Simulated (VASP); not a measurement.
# BaBr2 (Pnma) in VASP: single point with PBE0

Aim: the single point of BaBr2 with PBE0.

Program: VASP 6.6.1. These are calculated values, not measurements. Logs are shortened: lines on timing, memory, paths and dates and some standing lists are left out, and cuts for length are marked.

**1. The cell of the first run**

Symmetry: Pnma, No. 62, orthorhombic system. Conventional cell: a = 8.151 Å, b = 4.906 Å, c = 9.828 Å, α = 90.00°, β = 90.00°, γ = 90.00°. Within 4.2 Å of Ba (site symmetry m) lie 9 Br at 3.18 to 3.73 Å. Br (site symmetry m) has 5 Ba at 3.34 to 3.73 Å and 10 Br at 3.77 to 4.38 Å within 4.4 Å. Br (site symmetry m) has 4 Ba at 3.18 to 3.23 Å and 8 Br at 3.67 to 4.09 Å within 4.2 Å.

**2. Single point, PBE0**

POSCAR

```
BaBr2
1.0
    8.1506090700      0.0000000000      0.0000000000
    8.1506090700      9.8114004100      0.0000000000
    0.0000000000      0.0000000000      9.8277334000
Ba Br
8 16
Direct
    0.1256237550      0.1250000000      0.8838991583
    0.6256237550      0.6250000000      0.8838991583
    0.3743762450      0.3750000000      0.1161008417
    0.8743762450      0.8750000000      0.1161008417
    0.1256237550      0.6250000000      0.6161008417
    0.6256237550      0.1250000000      0.6161008417
    0.3743762450      0.8750000000      0.3838991583
    0.8743762450      0.3750000000      0.3838991583
    0.3996199802      0.6250000000      0.1678021886
    0.8996199802      0.1250000000      0.1678021886
    0.1003800198      0.8750000000      0.8321978114
    0.6003800198      0.3750000000      0.8321978114
    0.3996199802      0.1250000000      0.3321978114
    0.8996199802      0.6250000000      0.3321978114
    0.1003800198      0.3750000000      0.6678021886
    0.6003800198      0.8750000000      0.6678021886
    0.4820183302      0.8750000000      0.0727012238
    0.9820183302      0.3750000000      0.0727012238
    0.0179816698      0.6250000000      0.9272987762
    0.5179816698      0.1250000000      0.9272987762
    0.4820183302      0.3750000000      0.4272987762
    0.9820183302      0.8750000000      0.4272987762
    0.0179816698      0.1250000000      0.5727012238
    0.5179816698      0.6250000000      0.5727012238
```

INCAR.step1

```
PREC = Accurate
ENCUT = 520
EDIFF = 1E-5
ISMEAR = 0
SIGMA = 0.01
LREAL = Auto
LASPH = T
NELM = 100
ALGO = Normal
ISIF = 2
LWAVE = T
LCHARG = F
NBANDS = 114
GGA = PE
LUSENCCL = F
```

INCAR.step2

```
PREC = Accurate
ENCUT = 520
EDIFF = 1E-7
ISMEAR = 0
SIGMA = 0.01
LREAL = Auto
LASPH = T
NELM = 100
ALGO = Normal
ISIF = 2
LWAVE = F
LCHARG = F
GGA = PE
LHFCALC = T
AEXX = 0.25
PRECFOCK = Fast
NBANDS = 114
ISTART = 1
LUSENCCL = F
```

KPOINTS

```
Automatic mesh
0
Gamma
  2 1 1
```

Potentials or basis: VASP PAW PBE potentials, release 64 (Ba_sv, Br).

Run with:

```
cat potpaw_PBE.64/Ba_sv/POTCAR potpaw_PBE.64/Br/POTCAR > POTCAR
cp INCAR.step1 INCAR
mpirun -np 1 vasp_std > vasp.out
cp INCAR.step2 INCAR
mpirun -np 1 vasp_std > vasp.out
```

OUTCAR:

```text
PREC = Accurate
   ENCUT = 520
   EDIFF = 1E-7
   ISMEAR = 0
   LREAL = Auto
   LASPH = T
   NELM = 100
   ISIF = 2
   GGA = PE
   LHFCALC = T
   AEXX = 0.25
   PRECFOCK = Fast
   ISTART = 1

 ion  position               nearest neighbor table
   1  0.126  0.125  0.884-  23 3.18  18 3.20  17 3.20  20 3.23  10 3.34  12 3.36  11 3.36  16 3.73
                            15 3.73
   2  0.626  0.625  0.884-  24 3.18  18 3.20  17 3.20  19 3.23   9 3.34  11 3.36  12 3.36  16 3.73
                            15 3.73
   3  0.374  0.375  0.116-  21 3.18  20 3.20  19 3.20  18 3.23  12 3.34  10 3.36   9 3.36  13 3.73
                            14 3.73
   4  0.874  0.875  0.116-  22 3.18  20 3.20  19 3.20  17 3.23  11 3.34   9 3.36  10 3.36  13 3.73
                            14 3.73
   5  0.126  0.625  0.616-  19 3.18  21 3.20  22 3.20  24 3.23  14 3.34  16 3.36  15 3.36  12 3.73
                            11 3.73
   6  0.626  0.125  0.616-  20 3.18  21 3.20  22 3.20  23 3.23  13 3.34  15 3.36  16 3.36  12 3.73
                            11 3.73
   7  0.374  0.875  0.384-  17 3.18  23 3.20  24 3.20  22 3.23  16 3.34  14 3.36  13 3.36   9 3.73
                            10 3.73
   8  0.874  0.375  0.384-  18 3.18  23 3.20  24 3.20  21 3.23  15 3.34  13 3.36  14 3.36   9 3.73
                            10 3.73
   9  0.400  0.625  0.168-   2 3.34   4 3.36   3 3.36   8 3.73   7 3.73
  10  0.900  0.125  0.168-   1 3.34   3 3.36   4 3.36   8 3.73   7 3.73
  11  0.100  0.875  0.832-   4 3.34   2 3.36   1 3.36   5 3.73   6 3.73
  12  0.600  0.375  0.832-   3 3.34   1 3.36   2 3.36   5 3.73   6 3.73
  13  0.400  0.125  0.332-   6 3.34   8 3.36   7 3.36   4 3.73   3 3.73
  14  0.900  0.625  0.332-   5 3.34   7 3.36   8 3.36   4 3.73   3 3.73
  15  0.100  0.375  0.668-   8 3.34   6 3.36   5 3.36   1 3.73   2 3.73
  16  0.600  0.875  0.668-   7 3.34   5 3.36   6 3.36   1 3.73   2 3.73
  17  0.482  0.875  0.073-   7 3.18   2 3.20   1 3.20   4 3.23
  18  0.982  0.375  0.073-   8 3.18   2 3.20   1 3.20   3 3.23
  19  0.018  0.625  0.927-   5 3.18   4 3.20   3 3.20   2 3.23
  20  0.518  0.125  0.927-   6 3.18   4 3.20   3 3.20   1 3.23
  21  0.482  0.375  0.427-   3 3.18   5 3.20   6 3.20   8 3.23
  22  0.982  0.875  0.427-   4 3.18   5 3.20   6 3.20   7 3.23
  23  0.018  0.125  0.573-   1 3.18   7 3.20   8 3.20   6 3.23
  24  0.518  0.625  0.573-   2 3.18   7 3.20   8 3.20   5 3.23

  LATTYP: Found a simple orthorhombic cell.
 ALAT       =     8.1506090700
 B/A-ratio  =     1.2037628508
 C/A-ratio  =     1.2057667489

  Lattice vectors:

 A1 = (   8.1506090700,   0.0000000000,   0.0000000000)
 A2 = (   0.0000000000,   9.8114004100,   0.0000000000)
 A3 = (   0.0000000000,   0.0000000000,   9.8277334000)

Analysis of symmetry for initial positions (statically):
=====================================================================
 Subroutine PRICEL returns following result:

  LATTYP: Found a simple orthorhombic cell.
 ALAT       =     4.9057002050
 B/A-ratio  =     1.6614568215
 C/A-ratio  =     2.0033293902

  Lattice vectors:

 A1 = (   0.0000000000,  -4.9057002050,   0.0000000000)
 A2 = (   8.1506090700,   0.0000000000,   0.0000000000)
 A3 = (   0.0000000000,   0.0000000000,   9.8277334000)

   2 primitive cells build up your supercell.

 Routine SETGRP: Setting up the symmetry group for a
 simple orthorhombic supercell.

 Subroutine GETGRP returns: Found  8 space group operations
 (whereof  2 operations were pure point group operations)
 out of a pool of  8 trial point group operations.

The static configuration has the point symmetry S_2 .
 The point group associated with its full space group is D_2h.

Analysis of symmetry for dynamics (positions and initial velocities):
=====================================================================
 Subroutine PRICEL returns following result:

  LATTYP: Found a simple orthorhombic cell.
 ALAT       =     4.9057002050
 B/A-ratio  =     1.6614568215
 C/A-ratio  =     2.0033293902

  Lattice vectors:

 A1 = (   0.0000000000,  -4.9057002050,   0.0000000000)
 A2 = (   8.1506090700,   0.0000000000,   0.0000000000)
 A3 = (   0.0000000000,   0.0000000000,   9.8277334000)

   2 primitive cells build up your supercell.

 Routine SETGRP: Setting up the symmetry group for a
 simple orthorhombic supercell.

 Subroutine GETGRP returns: Found  8 space group operations
 (whereof  2 operations were pure point group operations)
 out of a pool of  8 trial point group operations.

The dynamic configuration has the point symmetry S_2 .
 The point group associated with its full space group is D_2h.

 Subroutine INISYM returns: Found  8 space group operations
 (whereof  2 operations are pure point group operations),
 and found     2 'primitive' translations

----------------------------------------------------------------------------------------

                                     Primitive cell

  volume of cell :     392.9565

  direct lattice vectors                    reciprocal lattice vectors
     0.000000000 -4.905700205  0.000000000     0.000000000 -0.203844499  0.000000000
     8.150609070  0.000000000  0.000000000     0.122690218  0.000000000 -0.000000000
     0.000000000  0.000000000  9.827733400    -0.000000000  0.000000000  0.101752862

  length of vectors
     4.905700205  8.150609070  9.827733400     0.203844499  0.122690218  0.101752862

  position of ions in fractional coordinates (direct lattice)
     0.750000000  0.250623755  0.883899158
     0.250000000  0.749376245  0.116100842
     0.750000000  0.750623755  0.616100842
     0.250000000  0.249376245  0.383899158
     0.750000000  0.024619980  0.167802189
     0.250000000  0.975380020  0.832197811
     0.750000000  0.524619980  0.332197811
     0.250000000  0.475380020  0.667802189
     0.250000000  0.357018330  0.072701224
     0.750000000  0.642981670  0.927298776
     0.250000000  0.857018330  0.427298776
     0.750000000  0.142981670  0.572701224

  ion indices of the primitive-cell ions
   primitive index   ion index
                 1           1
                 2           3
                 3           5
                 4           7
                 5          10
                 6          11
                 7          13
                 8          15
                 9          18
                10          20
                11          22
                12          23

----------------------------------------------------------------------------------------

 KPOINTS: Automatic mesh

Automatic generation of k-mesh.
 Grid dimensions read from file:
 generate k-points for:    2    1    1

 Generating k-lattice:

  Cartesian coordinates                     Fractional coordinates (reciprocal lattice)
     0.061345109 -0.050961125  0.000000000     0.500000000 -0.000000000  0.000000000
     0.000000000  0.101922249  0.000000000     0.000000000  1.000000000  0.000000000
     0.000000000  0.000000000  0.101752862     0.000000000  0.000000000  1.000000000

  Length of vectors
     0.079751229  0.101922249  0.101752862

  Shift w.r.t. Gamma in fractional coordinates (k-lattice)
     0.000000000  0.000000000  0.000000000

 Subroutine IBZKPT returns following result:
 ===========================================

 Found      2 irreducible k-points:

 Following reciprocal coordinates:
            Coordinates               Weight
  0.000000  0.000000  0.000000      1.000000
  0.500000  0.000000  0.000000      1.000000
   k-points           NKPTS =      2   k-points in BZ     NKDIM =      2   number of bands    NBANDS=    114
   number of dos      NEDOS =    301   number of ions     NIONS =     24
   total plane-waves  NPLWV = 491520
   dimension x,y,z NGX =    64 NGY =   96 NGZ =   80
   dimension x,y,z NGXF=   128 NGYF=  192 NGZF=  160
   ions per type =               8  16
   NGX,Y,Z   is equivalent  to a cutoff of  13.05, 12.51, 13.53 a.u.
   NGXF,Y,Z  is equivalent  to a cutoff of  26.11, 25.02, 27.07 a.u.
 SYSTEM =  unknown system
   PREC   = accura    normal or accurate (medium, high low for compatibility)
   ISTART =      1    job   : 0-new  1-cont  2-samecut
   ICHARG =      0    charge: 1-file 2-atom 10-const
   ISPIN  =      1    spin polarized calculation?
   LNONCOLLINEAR =      F non collinear calculations
   LSORBIT =      F    spin-orbit coupling
   LASPH  =      T    aspherical Exc in radial PAW
   ENCUT  =  520.0 eV  38.22 Ry    6.18 a.u.  15.15 23.72 18.27*2*pi/ulx,y,z
   NELM   =    100;   NELMIN=  2; NELMDL=  0     # of ELM steps
   EDIFF  = 0.1E-06   stopping-criterion for ELM
   LREAL  =      T    real-space projection
   EDIFFG = 0.1E-05   stopping-criterion for IOM
   NSW    =      0    number of steps for IOM
   IBRION =     -1    ionic relax: 0-MD 1-quasi-New 2-CG
   NFREE  =      0    steps in history (QN), initial steepest desc. (CG)
   ISIF   =      2    stress and relaxation
   ISYM   =      3    0-nonsym 1-usesym 2-fastsym
   POTIM  = 0.5000    time-step for ionic-motion
   TEBEG  =    0.0;   TEEND  =   0.0 temperature during run
   PSTRESS=    0.0 pullay stress
   NELECT =     192.0000    total number of electrons
   NUPDOWN=      -1.0000    fix difference up-down
   EMIN   =  10.00;   EMAX   =-10.00  energy-range for DOS
   EFERMI =   0.00;   METHOD = LEGACY
   ISMEAR =     0;   SIGMA  =   0.01  broadening in eV -4-tet -1-fermi 0-gaus
   EFERMI_NEDOS =   21; number of points for ismear=-14 and -15
   IALGO  =     38    algorithm
   IMIX   =      1    mixing-type and parameters
     AMIX     =   0.40;   BMIX     =  1.00
     AMIX_MAG =   1.60;   BMIX_MAG =  1.00
  volume/ion in A,a.u.               =      32.75       220.98
  Fermi-wavevector in a.u.,A,eV,Ry     =   1.023412  1.933968 14.250358  1.047372
  Thomas-Fermi vector in A             =   2.157144
   LORBIT       =      0    0 simple, 1 ext, 2 COOP (PROOUT), +10 PAW based schemes
   GGA     = PE    functional components
   LHFCALC =     T    Hartree Fock is set to
   PRECFOCK=fast      Normal, Fast or Accurate (Low or Medium for compatibility)
   ENCUT4O =  -1.0   cutoff for four orbital integrals eV
   NKREDX  =     1    reduce k-point grid by
   NKREDY  =     1    reduce k-point grid by
   NKREDZ  =     1    reduce k-point grid by
   AEXX    =    0.2500 exact exchange contribution
   HFSCREEN=    0.0000 screening length (either q_TF or 0.3 A-1)
   HFSCREENC=   0.0000 screening length for correlation (either q_TF or 0.3 A-1)
   ENCUTFOCK=  -1.0 apply spherical cutoff to Coloumb kernel
   IVDW    =     0    specifies the selected vdW correction
   LEPSILON=     F    determine dielectric tensor
   LRPA    =     F    only Hartree local field effects (RPA)
 non-spin polarized calculation
 Gauss-broadening in eV      SIGMA  =   0.01
  energy-cutoff  :      520.00
  volume of cell :      785.91
 maximum number of plane-waves:     21172
 NGX is ok and might be reduce to    64
  NGX = 32; NGY = 50; NGZ = 40

 number of electron     192.0000000 magnetization

 Free energy of the ion-electron system (eV)
  ---------------------------------------------------
  ext. energy  EPLUGINS =         0.00000000
  ---------------------------------------------------
  free energy    TOTEN  =      -115.07460259 eV

  energy without entropy =     -115.07460259  energy(sigma->0) =     -115.07460259

 E-fermi :  -0.5947     XC(G=0):  -6.8076

 val. band max:       -0.6867337520   @ k =   0.0000   0.0000   0.0000
 cond. band min:       5.4658713742   @ k =   0.0000   0.0000   0.0000
 fundamental gap:      6.1526051262
 Fermi energy:        -0.5947113289

 k-point     1 :       0.0000    0.0000    0.0000
  band No.  band energies     occupation
      1     -28.0794      2.00000
      2     -28.0659      2.00000
      3     -28.0658      2.00000
      4     -28.0649      2.00000
      5     -28.0649      2.00000
      6     -28.0633      2.00000
[... 100 lines left out ...]
    107       6.9751      0.00000
    108       7.1652      0.00000

 k-point     2 :       0.5000    0.0000    0.0000
  band No.  band energies     occupation
      1     -28.0669      2.00000
      2     -28.0669      2.00000
      3     -28.0669      2.00000
      4     -28.0669      2.00000
      5     -28.0628      2.00000
      6     -28.0628      2.00000
[... 100 lines left out ...]
    107       6.9509      0.00000
    108       6.9509      0.00000
 [bands above 108 left out]

------------------------ aborting loop because EDIFF is reached ----------------------------------------

  FORCE on cell =-STRESS in cart. coord.  units (eV):
  Direction    XX          YY          ZZ          XY          YZ          ZX
  --------------------------------------------------------------------------------------
  -------------------------------------------------------------------------------------
  Total       10.9113739     10.1952499     10.5003872      0.0000000      0.0000000      0.0000000
  in kB       22.2441386     20.7842343     21.4062930      0.0000000      0.0000000      0.0000000
  external PRESSURE =      21.4782220 kB  Pullay stress =       0.0000000 kB

 VOLUME and BASIS-vectors are now :
 -----------------------------------------------------------------------------
  energy-cutoff  :      520.00
  volume of cell :      785.91
      direct lattice vectors                 reciprocal lattice vectors
     8.150609070  0.000000000  0.000000000     0.122690218 -0.101922249  0.000000000
     8.150609070  9.811400410  0.000000000     0.000000000  0.101922249  0.000000000
     0.000000000  0.000000000  9.827733400     0.000000000  0.000000000  0.101752862

 POSITION                                       TOTAL-FORCE (eV/Angst)
 -----------------------------------------------------------------------------------
      2.04274      1.22643      8.68673        -0.039445      0.000000     -0.032784
     10.19335      6.13213      8.68673        -0.039445     -0.000000     -0.032784
      6.10787      3.67928      1.14101         0.039445      0.000000      0.032784
     14.25848      8.58498      1.14101         0.039445     -0.000000      0.032784
      6.11804      6.13213      6.05487        -0.039445      0.000000      0.032784
      6.11804      1.22643      6.05487        -0.039445     -0.000000      0.032784
[... 16 lines left out ...]
      1.16539      1.22643      5.62835         0.017384     -0.000000      0.001520
      9.31600      6.13213      5.62835         0.017384      0.000000      0.001520
 -----------------------------------------------------------------------------------
    total drift:                                0.000001     -0.000000     -0.000004

  FREE ENERGIE OF THE ION-ELECTRON SYSTEM (eV)
  ---------------------------------------------------
  free  energy   TOTEN  =      -115.0746025913 eV

  energy  without entropy=     -115.0746025913  energy(sigma->0) =     -115.07460259
```

Wall time 2.5 min (1 × NVIDIA H100 80GB with 1 thread of AMD EPYC 7R13 (Zen 3), shared host); peak memory 1.8 GiB.

Results:

```yaml
Free_energy: -115.0746 eV
Pressure: 2.1 GPa
Largest_force: 0.051 eV/Å
Band_gap_on_the_k_mesh: 6.15 eV
```

Forces on the atoms (eV/Å):
```
Ba  -0.039  0.000 -0.033
Ba  -0.039  0.000 -0.033
Ba   0.039  0.000  0.033
Ba   0.039  0.000  0.033
Ba  -0.039  0.000  0.033
Ba  -0.039  0.000  0.033
Ba   0.039  0.000 -0.033
Ba   0.039  0.000 -0.033
Br   0.019  0.000  0.034
Br   0.019  0.000  0.034
Br  -0.019  0.000 -0.034
Br  -0.019  0.000 -0.034
Br   0.019  0.000 -0.034
Br   0.019  0.000 -0.034
Br  -0.019  0.000  0.034
Br  -0.019  0.000  0.034
Br  -0.017  0.000  0.002
Br  -0.017  0.000  0.002
Br   0.017  0.000 -0.002
Br   0.017  0.000 -0.002
Br  -0.017  0.000 -0.002
Br  -0.017  0.000 -0.002
Br   0.017  0.000  0.002
Br   0.017  0.000  0.002
```

Levels at points of the mesh, in eV from the valence-band top:
| k point | band 93 | band 94 | band 95 | band 96 | band 97 | band 98 | band 99 | band 100 |
| --- | --- | --- | --- | --- | --- | --- | --- | --- |
| (0.00, 0.00, 0.00) | -0.13 | -0.03 | -0.02 | 0.00 | 6.15 | 6.66 | 6.75 | 6.79 |
| (0.50, 0.00, 0.00) | -0.05 | -0.05 | -0.05 | -0.05 | 7.12 | 7.12 | 7.12 | 7.12 |

Caveat: the k points lie up to 0.64 Å⁻¹ apart; the PAW data sets were made with another functional, which shifts forces and pressure a little; spin-orbit coupling is left out, which moves the levels of the heavy elements.
